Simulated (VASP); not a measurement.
# TlI (Pm-3m) in VASP: settings compared, part 2 of 3

VASP 6.6.1. The steps go on from the part before.

## 5. Single point, PBE (volume scaled by 0.98)

INCAR

```
SYSTEM = TlI
ALGO = Normal
EDIFF = 1E-6
ENCUT = 520
GGA = PE
ISIF = 2
ISMEAR = -1
LASPH = .True.
LCHARG = .True.
LELF = .True.
LREAL = .False.
LVHAR = .True.
LWAVE = .False.
NBANDS = 17
NELM = 100
PREC = Accurate
SIGMA = 0.05
```

KPOINTS

```
k-points
0
Gamma
  6 6 6
  0 0 0
```

POSCAR

```
TlI
1.0
    4.1698246544      0.0000000000      0.0000000000
    0.0000000000      4.1698246544      0.0000000000
    0.0000000000      0.0000000000      4.1698246544
Tl I
1 1
Direct
    0.0000000000      0.0000000000      0.0000000000
    0.5000000000      0.5000000000      0.5000000000
```

Potentials or basis: VASP PAW PBE potentials, release 64 (Tl_d, I).

Started as:

```console
$ cat potpaw_PBE.64/Tl_d/POTCAR potpaw_PBE.64/I/POTCAR > POTCAR
$ mpirun -np 1 vasp_std > vasp.out
```

OUTCAR:

```text
SYSTEM = TlI
   EDIFF = 1E-6
   ENCUT = 520
   GGA = PE
   ISIF = 2
   ISMEAR = -1
   LASPH = .True.
   LREAL = .False.
   NELM = 100
   PREC = Accurate

 ion  position               nearest neighbor table
   1  0.000  0.000  0.000-   2 3.61   2 3.61   2 3.61   2 3.61   2 3.61   2 3.61   2 3.61   2 3.61

   2  0.500  0.500  0.500-   1 3.61   1 3.61   1 3.61   1 3.61   1 3.61   1 3.61   1 3.61   1 3.61

  LATTYP: Found a simple cubic cell.
 ALAT       =     4.1698246544

  Lattice vectors:

 A1 = (   4.1698246544,   0.0000000000,   0.0000000000)
 A2 = (   0.0000000000,   4.1698246544,   0.0000000000)
 A3 = (   0.0000000000,   0.0000000000,   4.1698246544)

Analysis of symmetry for initial positions (statically):
=====================================================================
 Subroutine PRICEL returns:
 Original cell was already a primitive cell.

 Routine SETGRP: Setting up the symmetry group for a
 simple cubic supercell.

 Subroutine GETGRP returns: Found 48 space group operations
 (whereof 48 operations were pure point group operations)
 out of a pool of 48 trial point group operations.

The static configuration has the point symmetry O_h .

Analysis of symmetry for dynamics (positions and initial velocities):
=====================================================================
 Subroutine PRICEL returns:
 Original cell was already a primitive cell.

 Routine SETGRP: Setting up the symmetry group for a
 simple cubic supercell.

 Subroutine GETGRP returns: Found 48 space group operations
 (whereof 48 operations were pure point group operations)
 out of a pool of 48 trial point group operations.

The dynamic configuration has the point symmetry O_h .

 Subroutine INISYM returns: Found 48 space group operations
 (whereof 48 operations are pure point group operations),
 and found     1 'primitive' translations

----------------------------------------------------------------------------------------

                                     Primitive cell

  volume of cell :      72.5026

  direct lattice vectors                    reciprocal lattice vectors
     4.169824654  0.000000000  0.000000000     0.239818238  0.000000000  0.000000000
     0.000000000  4.169824654  0.000000000     0.000000000  0.239818238  0.000000000
     0.000000000  0.000000000  4.169824654     0.000000000  0.000000000  0.239818238

  length of vectors
     4.169824654  4.169824654  4.169824654     0.239818238  0.239818238  0.239818238

  position of ions in fractional coordinates (direct lattice)
     0.000000000  0.000000000  0.000000000
     0.500000000  0.500000000  0.500000000

  ion indices of the primitive-cell ions
   primitive index   ion index
                 1           1
                 2           2

----------------------------------------------------------------------------------------

 KPOINTS: k-points

Automatic generation of k-mesh.
 Grid dimensions read from file:
 generate k-points for:    6    6    6

 Generating k-lattice:

  Cartesian coordinates                     Fractional coordinates (reciprocal lattice)
     0.039969706  0.000000000  0.000000000     0.166666667  0.000000000  0.000000000
     0.000000000  0.039969706  0.000000000     0.000000000  0.166666667  0.000000000
     0.000000000  0.000000000  0.039969706     0.000000000  0.000000000  0.166666667

  Length of vectors
     0.039969706  0.039969706  0.039969706

  Shift w.r.t. Gamma in fractional coordinates (k-lattice)
     0.000000000  0.000000000  0.000000000

 Subroutine IBZKPT returns following result:
 ===========================================

 Found     20 irreducible k-points:

 Following reciprocal coordinates:
            Coordinates               Weight
  0.000000  0.000000  0.000000      1.000000
  0.166667  0.000000  0.000000      6.000000
  0.333333  0.000000  0.000000      6.000000
  0.500000  0.000000  0.000000      3.000000
  0.166667  0.166667  0.000000     12.000000
  0.333333  0.166667  0.000000     24.000000
[... 12 lines left out ...]
  0.500000  0.500000  0.333333      6.000000
  0.500000  0.500000  0.500000      1.000000
   k-points           NKPTS =     20   k-points in BZ     NKDIM =     20   number of bands    NBANDS=     17
   number of dos      NEDOS =    301   number of ions     NIONS =      2
   total plane-waves  NPLWV =  32768
   dimension x,y,z NGX =    32 NGY =   32 NGZ =   32
   dimension x,y,z NGXF=    64 NGYF=   64 NGZF=   64
   ions per type =               1   1
   NGX,Y,Z   is equivalent  to a cutoff of  12.76, 12.76, 12.76 a.u.
   NGXF,Y,Z  is equivalent  to a cutoff of  25.52, 25.52, 25.52 a.u.
 SYSTEM =  TlI
   PREC   = accura    normal or accurate (medium, high low for compatibility)
   ISTART =      0    job   : 0-new  1-cont  2-samecut
   ICHARG =      2    charge: 1-file 2-atom 10-const
   ISPIN  =      1    spin polarized calculation?
   LNONCOLLINEAR =      F non collinear calculations
   LSORBIT =      F    spin-orbit coupling
   LASPH  =      T    aspherical Exc in radial PAW
   ENCUT  =  520.0 eV  38.22 Ry    6.18 a.u.   7.75  7.75  7.75*2*pi/ulx,y,z
   NELM   =    100;   NELMIN=  2; NELMDL= -5     # of ELM steps
   EDIFF  = 0.1E-05   stopping-criterion for ELM
   LREAL  =      F    real-space projection
   EDIFFG = 0.1E-04   stopping-criterion for IOM
   NSW    =      0    number of steps for IOM
   IBRION =     -1    ionic relax: 0-MD 1-quasi-New 2-CG
   NFREE  =      0    steps in history (QN), initial steepest desc. (CG)
   ISIF   =      2    stress and relaxation
   ISYM   =      2    0-nonsym 1-usesym 2-fastsym
   POTIM  = 0.5000    time-step for ionic-motion
   TEBEG  =    0.0;   TEEND  =   0.0 temperature during run
   PSTRESS=    0.0 pullay stress
   NELECT =      20.0000    total number of electrons
   NUPDOWN=      -1.0000    fix difference up-down
   EMIN   =  10.00;   EMAX   =-10.00  energy-range for DOS
   EFERMI =   0.00;   METHOD = LEGACY
   ISMEAR =    -1;   SIGMA  =   0.05  broadening in eV -4-tet -1-fermi 0-gaus
   EFERMI_NEDOS =   21; number of points for ismear=-14 and -15
   IALGO  =     38    algorithm
   IMIX   =      4    mixing-type and parameters
     AMIX     =   0.40;   BMIX     =  1.00
     AMIX_MAG =   1.60;   BMIX_MAG =  1.00
  volume/ion in A,a.u.               =      36.25       244.64
  Fermi-wavevector in a.u.,A,eV,Ry     =   1.065697  2.013875 15.452271  1.135710
  Thomas-Fermi vector in A             =   2.201257
   LORBIT       =      0    0 simple, 1 ext, 2 COOP (PROOUT), +10 PAW based schemes
   GGA     = PE    functional components
   LHFCALC =     F    Hartree Fock is set to
   AEXX    =    0.0000 exact exchange contribution
   IVDW    =     0    specifies the selected vdW correction
   LEPSILON=     F    determine dielectric tensor
   LRPA    =     F    only Hartree local field effects (RPA)
 non-spin polarized calculation
  energy-cutoff  :      520.00
  volume of cell :       72.50
 maximum number of plane-waves:      1980
 NGX is ok and might be reduce to    32
   NGX = 15   NGY = 15   NGZ = 15

 number of electron      19.9999993 magnetization

 Free energy of the ion-electron system (eV)
  ---------------------------------------------------
  ext. energy  EPLUGINS =         0.00000000
  ---------------------------------------------------
  free energy    TOTEN  =        -4.97686720 eV

  energy without entropy =       -4.97686718  energy(sigma->0) =       -4.97686719

 E-fermi :   4.4248     XC(G=0):  -8.8839

 val. band max:        3.6241832680   @ k =   0.1667   0.1667   0.1667
 cond. band min:       5.1694940054   @ k =   0.5000   0.5000   0.5000
 fundamental gap:      1.5453107374
 Fermi energy:         4.4247975748

 k-point     1 :       0.0000    0.0000    0.0000
  band No.  band energies     occupation
      1      -8.2654      2.00000
      2      -6.7009      2.00000
      3      -6.7009      2.00000
      4      -6.5865      2.00000
      5      -6.5865      2.00000
      6      -6.5865      2.00000
[... 9 lines left out ...]
     16      13.8687      0.00000
     17      15.2906      0.00000
[... 361 lines left out ...]
 k-point    20 :       0.5000    0.5000    0.5000
  band No.  band energies     occupation
      1      -7.4168      2.00000
      2      -6.6804      2.00000
      3      -6.6804      2.00000
      4      -6.6804      2.00000
      5      -6.5442      2.00000
      6      -6.5442      2.00000
[... 9 lines left out ...]
     16      16.5034      0.00000
     17      18.5186      0.00000

------------------------ aborting loop because EDIFF is reached ----------------------------------------

  FORCE on cell =-STRESS in cart. coord.  units (eV):
  Direction    XX          YY          ZZ          XY          YZ          ZX
  --------------------------------------------------------------------------------------
  -------------------------------------------------------------------------------------
  Total        0.7527563      0.7527563      0.7527563      0.0000000      0.0000000      0.0000000
  in kB       16.6345712     16.6345712     16.6345712      0.0000000      0.0000000      0.0000000
  external PRESSURE =      16.6345712 kB  Pullay stress =       0.0000000 kB

 VOLUME and BASIS-vectors are now :
 -----------------------------------------------------------------------------
  energy-cutoff  :      520.00
  volume of cell :       72.50
      direct lattice vectors                 reciprocal lattice vectors
     4.169824654  0.000000000  0.000000000     0.239818238  0.000000000  0.000000000
     0.000000000  4.169824654  0.000000000     0.000000000  0.239818238  0.000000000
     0.000000000  0.000000000  4.169824654     0.000000000  0.000000000  0.239818238

 POSITION                                       TOTAL-FORCE (eV/Angst)
 -----------------------------------------------------------------------------------
      0.00000      0.00000      0.00000         0.000000      0.000000      0.000000
      2.08491      2.08491      2.08491         0.000000      0.000000      0.000000
 -----------------------------------------------------------------------------------
    total drift:                                0.000000      0.000000     -0.000000

  FREE ENERGIE OF THE ION-ELECTRON SYSTEM (eV)
  ---------------------------------------------------
  free  energy   TOTEN  =        -4.9768671962 eV

  energy  without entropy=       -4.9768671805  energy(sigma->0) =       -4.97686719
```

OSZICAR:

```text
N       E                     dE             d eps       ncg     rms          rms(c)
DAV:   1     0.925349219811E+02    0.92535E+02   -0.92814E+03   680   0.999E+02
DAV:   2    -0.181923019164E+01   -0.94354E+02   -0.91055E+02   815   0.216E+02
DAV:   3    -0.507998720772E+01   -0.32608E+01   -0.32534E+01   808   0.339E+01
DAV:   4    -0.512149371702E+01   -0.41507E-01   -0.41504E-01  1015   0.401E+00
DAV:   5    -0.512160381534E+01   -0.11010E-03   -0.11010E-03   872   0.195E-01    0.266E+00
DAV:   6    -0.499355750248E+01    0.12805E+00   -0.17637E-01   718   0.209E+00    0.173E+00
DAV:   7    -0.497582282372E+01    0.17735E-01   -0.99435E-02   742   0.140E+00    0.838E-01
DAV:   8    -0.497697171373E+01   -0.11489E-02   -0.12376E-02   745   0.725E-01    0.147E-01
DAV:   9    -0.497678886212E+01    0.18285E-03   -0.97971E-04   785   0.217E-01    0.392E-02
DAV:  10    -0.497684947012E+01   -0.60608E-04   -0.12381E-04   803   0.565E-02    0.189E-02
DAV:  11    -0.497686791090E+01   -0.18441E-04   -0.31321E-05   773   0.378E-02    0.138E-02
DAV:  12    -0.497686719616E+01    0.71474E-06   -0.26949E-06   705   0.846E-03
   1 F= -.49768672E+01 E0= -.49768672E+01  d E =-.156843E-07
```

Run time: 18 s. Hardware: 1 thread of Intel Xeon Platinum 8488C (Sapphire Rapids), shared host; peak memory 0.18 GiB.

Results:

```
Free energy            : -4.9769 eV
Pressure               : 1.7 GPa
Band gap on the k mesh : 1.55 eV, indirect (least direct gap 1.93 eV)
```

Caveat: spin-orbit coupling is left out, which as a rule narrows the gap of such compounds by several tenths of an eV. A k mesh can miss the band edges.

[end of part 2 of 3]
